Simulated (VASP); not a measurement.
Set up this calculation in VASP 6.6.1, as the native input.

```yaml
Task: electric field gradients
Functional: PBEsol
Potentials_or_basis: VASP PAW PBE potentials, release 64 (Gd, Pd)
Cutoff: 520 eV
k_mesh: 8 × 8 × 8
Occupations: fermi-dirac, width 0.05 eV
Spin: collinear spin, ferromagnetic start
Starting_moments: "[7.0, 0.0, 0.0, 0.0] μB"
Hubbard_terms: Gd f U = 6.0 eV
Further_INCAR_settings: ALGO = Normal; EDIFF = 1e-07
```

The structure of GdPd3 lies in POSCAR:

```
GdPd3
1.0
    4.0800000000      0.0000000000      0.0000000000
    0.0000000000      4.0800000000      0.0000000000
    0.0000000000      0.0000000000      4.0800000000
Gd Pd
1 3
Direct
    0.0000000000      0.0000000000      0.0000000000
    0.0000000000      0.5000000000      0.5000000000
    0.5000000000      0.0000000000      0.5000000000
    0.5000000000      0.5000000000      0.0000000000
```

The input as run:

INCAR

```
SYSTEM = GdPd3
PREC = Accurate ; ENCUT = 520
EDIFF = 1E-7 ; ISMEAR = -1
SIGMA = 0.05 ; LREAL = .FALSE.
LASPH = .TRUE. ; NELM = 100
ALGO = Normal ; ISIF = 2
LWAVE = .FALSE. ; LCHARG = .FALSE.
ISPIN = 2 ; MAGMOM = 7 0 0 0
LORBIT = 11 ; LMAXMIX = 6
LDAU = .TRUE. ; LDAUTYPE = 2
LDAUL = 3 -1 ; LDAUU = 6 0
LDAUJ = 0 0 ; LDAUPRINT = 1
GGA = PS ; LEFG = .TRUE.
```

KPOINTS

```
Automatic mesh
0
G
  8 8 8
  0 0 0
```

Potentials or basis: VASP PAW PBE potentials, release 64 (Gd, Pd).

Command:

```bash
$ cat potpaw_PBE.64/Gd/POTCAR potpaw_PBE.64/Pd/POTCAR > POTCAR
$ mpirun -np 1 vasp_std > vasp.out
```

Results of the run:

| Quantity | Value |
| --- | --- |
| Pressure | 0.1 GPa |
| Band gap on the k mesh | none (metal or under the smearing width) |
| Net moment | 7.02 μB per cell |
| Site moments | Gd +6.89; Pd -0.03 μB |
| Valence electrons inside the program's atomic spheres | Gd 15.26; Pd 9.48 |

Caveat: the PAW data sets were made with another functional, which shifts forces and pressure a little; spin-orbit coupling is left out, which moves the levels of the heavy elements.

It took 2.9 min on 1 thread of Intel(R) Xeon(R) Platinum 8375C CPU @ 2.90GHz (Ice Lake), on a shared host, peak memory 0.28 GiB.
